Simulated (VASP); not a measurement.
# Sn4Pd (Ccce) in VASP: single point with r2SCAN+D3(BJ)

Aim: the single point of Sn4Pd with r2SCAN+D3(BJ).

Everything below comes from runs of VASP 6.6.1. Logs are shortened: lines on timing, memory, paths and dates and some standing lists are left out, and cuts for length are marked.

## Step 1: The cell of the first run

It takes space group Ccce (No. 68, orthorhombic). Conventional cell: a = 6.442 Å, b = 11.445 Å, c = 6.389 Å, α = 90.00°, β = 90.00°, γ = 90.00°. Sn (site symmetry 1) has 2 Pd at 2.78 to 2.80 Å and 10 Sn at 3.01 to 3.71 Å within 3.8 Å. Pd (site symmetry 222) has 8 Sn at 2.78 to 2.80 Å within 3.7 Å.

## Step 2: Single point, r2SCAN+D3(BJ)

File POSCAR:

```
Sn4Pd
1.0
    3.2208500000     -5.7226000000      0.0000000000
    3.2208500000      5.7226000000      0.0000000000
    0.0000000000      0.0000000000      6.3886000000
Sn Pd
8 2
Direct
    0.9579200000      0.7045400000      0.8301000000
    0.0420800000      0.2954600000      0.8301000000
    0.7045400000      0.9579200000      0.1699000000
    0.2954600000      0.0420800000      0.1699000000
    0.5420800000      0.7954600000      0.6699000000
    0.4579200000      0.2045400000      0.6699000000
    0.7954600000      0.5420800000      0.3301000000
    0.2045400000      0.4579200000      0.3301000000
    0.5000000000      0.5000000000      0.0000000000
    0.0000000000      0.0000000000      0.5000000000
```

File INCAR.step1:

```
PREC     = Accurate       # precision mode
ENCUT    = 520            # plane-wave cutoff, eV
ISMEAR   = -1             # smearing method
SIGMA    = 0.02           # smearing width, eV
LREAL    = False          # projectors in reciprocal space
LASPH    = True           # aspherical terms in the spheres
NELM     = 100            # most SCF steps
NBANDS   = 77             # bands
GGA      = PE             # functional
ALGO     = Normal         # electronic algorithm
EDIFF    = 1E-4           # SCF threshold, eV
LWAVE    = True           # write WAVECAR
LCHARG   = False          # write CHGCAR
```

File INCAR.step2:

```
PREC     = Accurate       # precision mode
ENCUT    = 520            # plane-wave cutoff, eV
EDIFF    = 1E-6           # SCF threshold, eV
ISMEAR   = -1             # smearing method
SIGMA    = 0.02           # smearing width, eV
LREAL    = False          # projectors in reciprocal space
LASPH    = True           # aspherical terms in the spheres
NELM     = 100            # most SCF steps
ALGO     = Normal         # electronic algorithm
ISIF     = 2              # what is computed and relaxed
LWAVE    = False          # write WAVECAR
LCHARG   = True           # write CHGCAR
METAGGA  = R2SCAN         # meta-GGA
LMIXTAU  = True         
IVDW     = 12             # dispersion correction
VDW_S6   = 1.0          
VDW_S8   = 0.78981345   
VDW_A1   = 0.49484001   
VDW_A2   = 5.73083694   
LELF     = True           # ELF
LVHAR    = True         
NBANDS   = 77             # bands
ISTART   = 1
```

File KPOINTS:

```
regular mesh
0
Gamma
  5 5 4
```

Potentials or basis: VASP PAW PBE potentials, release 64 (Sn_d, Pd).

The run is started by

```
$ cat potpaw_PBE.64/Sn_d/POTCAR potpaw_PBE.64/Pd/POTCAR > POTCAR
$ cp INCAR.step1 INCAR
$ mpirun -np 1 vasp_std > vasp.out
$ cp INCAR.step2 INCAR
$ mpirun -np 1 vasp_std > vasp.out
```

OUTCAR:

```text
PREC = Accurate
   ENCUT = 520
   EDIFF = 1E-6
   ISMEAR = -1
   LREAL = False
   LASPH = True
   NELM = 100
   ISIF = 2
   METAGGA = R2SCAN
   IVDW = 12
   ISTART = 1
 IVDW          = 12

 ion  position               nearest neighbor table
   1  0.958  0.705  0.830-  10 2.78   9 2.80   2 3.01   4 3.07   5 3.25   7 3.36   7 3.36   6 3.38
                             6 3.38   3 3.62   2 3.62   5 3.71
   2  0.042  0.295  0.830-  10 2.78   9 2.80   1 3.01   3 3.07   6 3.25   8 3.36   8 3.36   5 3.38
                             5 3.38   4 3.62   1 3.62   6 3.71
   3  0.705  0.958  0.170-  10 2.78   9 2.80   4 3.01   2 3.07   7 3.25   5 3.36   5 3.36   8 3.38
                             8 3.38   1 3.62   4 3.62   7 3.71
   4  0.295  0.042  0.170-  10 2.78   9 2.80   3 3.01   1 3.07   8 3.25   6 3.36   6 3.36   7 3.38
                             7 3.38   2 3.62   3 3.62   8 3.71
   5  0.542  0.795  0.670-   9 2.78  10 2.80   6 3.01   8 3.07   1 3.25   3 3.36   3 3.36   2 3.38
                             2 3.38   7 3.62   6 3.62   1 3.71
   6  0.458  0.205  0.670-   9 2.78  10 2.80   5 3.01   7 3.07   2 3.25   4 3.36   4 3.36   1 3.38
                             1 3.38   8 3.62   5 3.62   2 3.71
   7  0.795  0.542  0.330-   9 2.78  10 2.80   8 3.01   6 3.07   3 3.25   1 3.36   1 3.36   4 3.38
                             4 3.38   5 3.62   8 3.62   3 3.71
   8  0.205  0.458  0.330-   9 2.78  10 2.80   7 3.01   5 3.07   4 3.25   2 3.36   2 3.36   3 3.38
                             3 3.38   6 3.62   7 3.62   4 3.71
   9  0.500  0.500  0.000-   5 2.78   6 2.78   7 2.78   8 2.78   1 2.80   2 2.80   3 2.80   4 2.80

  10  0.000  0.000  0.500-   1 2.78   2 2.78   3 2.78   4 2.78   5 2.80   6 2.80   7 2.80   8 2.80

  LATTYP: Found a base centered orthorhombic cell.
 ALAT       =     6.4417000000
 B/A-ratio  =     1.7767359548
 C/A-ratio  =     0.9917568344

  Lattice vectors:

 A1 = (   3.2208500000,  -5.7226000000,   0.0000000000)
 A2 = (   3.2208500000,   5.7226000000,   0.0000000000)
 A3 = (   0.0000000000,   0.0000000000,   6.3886000000)

Analysis of symmetry for initial positions (statically):
=====================================================================
 Subroutine PRICEL returns:
 Original cell was already a primitive cell.

 Routine SETGRP: Setting up the symmetry group for a
 base centered orthorhombic supercell.

 Subroutine GETGRP returns: Found  8 space group operations
 (whereof  4 operations were pure point group operations)
 out of a pool of  8 trial point group operations.

The static configuration has the point symmetry D_2 .
[... 140 lines left out ...]
   TEBEG  =    0.0;   TEEND  =   0.0 temperature during run
   PSTRESS=    0.0 pullay stress
   NELECT =     132.0000    total number of electrons
   NUPDOWN=      -1.0000    fix difference up-down
   EMIN   =  10.00;   EMAX   =-10.00  energy-range for DOS
   EFERMI =   0.00;   METHOD = LEGACY
   ISMEAR =    -1;   SIGMA  =   0.02  broadening in eV -4-tet -1-fermi 0-gaus
   EFERMI_NEDOS =   21; number of points for ismear=-14 and -15
   IALGO  =     38    algorithm
   IMIX   =      4    mixing-type and parameters
     AMIX     =   0.40;   BMIX     =  1.00
     AMIX_MAG =   1.60;   BMIX_MAG =  1.00
  volume/ion in A,a.u.               =      23.55       158.93
  Fermi-wavevector in a.u.,A,eV,Ry     =   1.349790  2.550734 24.788912  1.821934
  Thomas-Fermi vector in A             =   2.477348
   LORBIT       =      0    0 simple, 1 ext, 2 COOP (PROOUT), +10 PAW based schemes
   METAGGA = R2SCAN    functional components
   LHFCALC =     F    Hartree Fock is set to
   AEXX    =    0.0000 exact exchange contribution
   IVDW    =    12    specifies the selected vdW correction
   LEPSILON=     F    determine dielectric tensor
   LRPA    =     F    only Hartree local field effects (RPA)
 non-spin polarized calculation
  energy-cutoff  :      520.00
  volume of cell :      235.50
 maximum number of plane-waves:      6364
 NGX is ok and might be reduce to    50
   NGX = 25   NGY = 25   NGZ = 23

 number of electron     131.9999983 magnetization

 Free energy of the ion-electron system (eV)
  ---------------------------------------------------
  ext. energy  EPLUGINS =         0.00000000
  ---------------------------------------------------
  free energy    TOTEN  =      -245.31004091 eV

  energy without entropy =     -245.30596065  energy(sigma->0) =     -245.30800078

 E-fermi :   8.7942     XC(G=0): -11.7831

 val. band max:        8.7601787663   @ k =  -0.4000   0.4000   0.5000
 cond. band min:       8.8184602502   @ k =   0.2000   0.0000   0.0000
 fundamental gap:      0.0582814839
 Fermi energy:         8.7942415432

 k-point     1 :       0.0000    0.0000    0.0000
  band No.  band energies     occupation
      1     -13.4819      2.00000
      2     -13.4764      2.00000
      3     -13.4575      2.00000
      4     -13.4255      2.00000
      5     -13.4112      2.00000
      6     -13.4103      2.00000
[... 1909 lines left out ...]
     76      12.8561      0.00000
     77      13.2326      0.00000

 [... further k-points ...]

------------------------ aborting loop because EDIFF is reached ----------------------------------------

 Edisp (eV)   -2.07906

 E8    (eV) :    -0.7878

  FORCE on cell =-STRESS in cart. coord.  units (eV):
  Direction    XX          YY          ZZ          XY          YZ          ZX
  --------------------------------------------------------------------------------------
  -------------------------------------------------------------------------------------
  Total      -0.33791     1.41044     0.43927     0.00000     0.00000     0.00000
  in kB      -2.29885     9.59545     2.98844     0.00000     0.00000     0.00000
  external pressure =        3.43 kB  Pullay stress =        0.00 kB

 VOLUME and BASIS-vectors are now :
 -----------------------------------------------------------------------------
  energy-cutoff  :      520.00
  volume of cell :      235.50
      direct lattice vectors                 reciprocal lattice vectors
     3.220850000 -5.722600000  0.000000000     0.155238524 -0.087372872  0.000000000
     3.220850000  5.722600000  0.000000000     0.155238524  0.087372872  0.000000000
     0.000000000  0.000000000  6.388600000     0.000000000  0.000000000  0.156528817

 POSITION                                       TOTAL-FORCE (eV/Angst)
 -----------------------------------------------------------------------------------
      5.35453     -1.44999      5.30318        -0.056203     -0.016878      0.032873
      1.08717      1.44999      5.30318         0.056203      0.016878      0.032873
      5.35453      1.44999      1.08542        -0.056203      0.016878     -0.032873
      1.08717     -1.44999      1.08542         0.056203     -0.016878     -0.032873
      4.30802      1.44999      4.27972         0.056203      0.016878     -0.032873
      2.13368     -1.44999      4.27972        -0.056203     -0.016878     -0.032873
      4.30802     -1.44999      2.10888         0.056203     -0.016878      0.032873
      2.13368      1.44999      2.10888        -0.056203      0.016878      0.032873
      3.22085      0.00000      0.00000        -0.000000     -0.000000     -0.000000
      0.00000      0.00000      3.19430        -0.000000     -0.000000     -0.000000
 -----------------------------------------------------------------------------------
    total drift:                               -0.000000     -0.000000      0.000000

  FREE ENERGIE OF THE ION-ELECTRON SYSTEM (eV)
  ---------------------------------------------------
  free  energy   TOTEN  =      -247.3890981703 eV

  energy  without entropy=     -247.3850179097  energy(sigma->0) =     -247.38705804
```

It took 29 min on 1 thread of AMD EPYC 7R43 (Zen 3), shared host; peak memory 0.56 GiB.

What came out:

```yaml
Free_energy: -247.3891 eV
Pressure: 0.3 GPa
Largest_force: 0.067 eV/Å
Band_gap_on_the_k_mesh: zero (bands 66 and 67 overlap by 0.74 eV)
Dispersion_energy_per_atom: -0.208 eV
```

Forces in eV/Å, atoms in the order of the input:
```
Sn  -0.056 -0.017  0.033
Sn   0.056  0.017  0.033
Sn  -0.056  0.017 -0.033
Sn   0.056 -0.017 -0.033
Sn   0.056  0.017 -0.033
Sn  -0.056 -0.017 -0.033
Sn   0.056 -0.017  0.033
Sn  -0.056  0.017  0.033
Pd   0.000  0.000  0.000
Pd   0.000  0.000  0.000
```

Caveat: the PAW data sets were made with another functional, which shifts forces and pressure a little; spin-orbit coupling is left out, which moves the levels of the heavy elements.
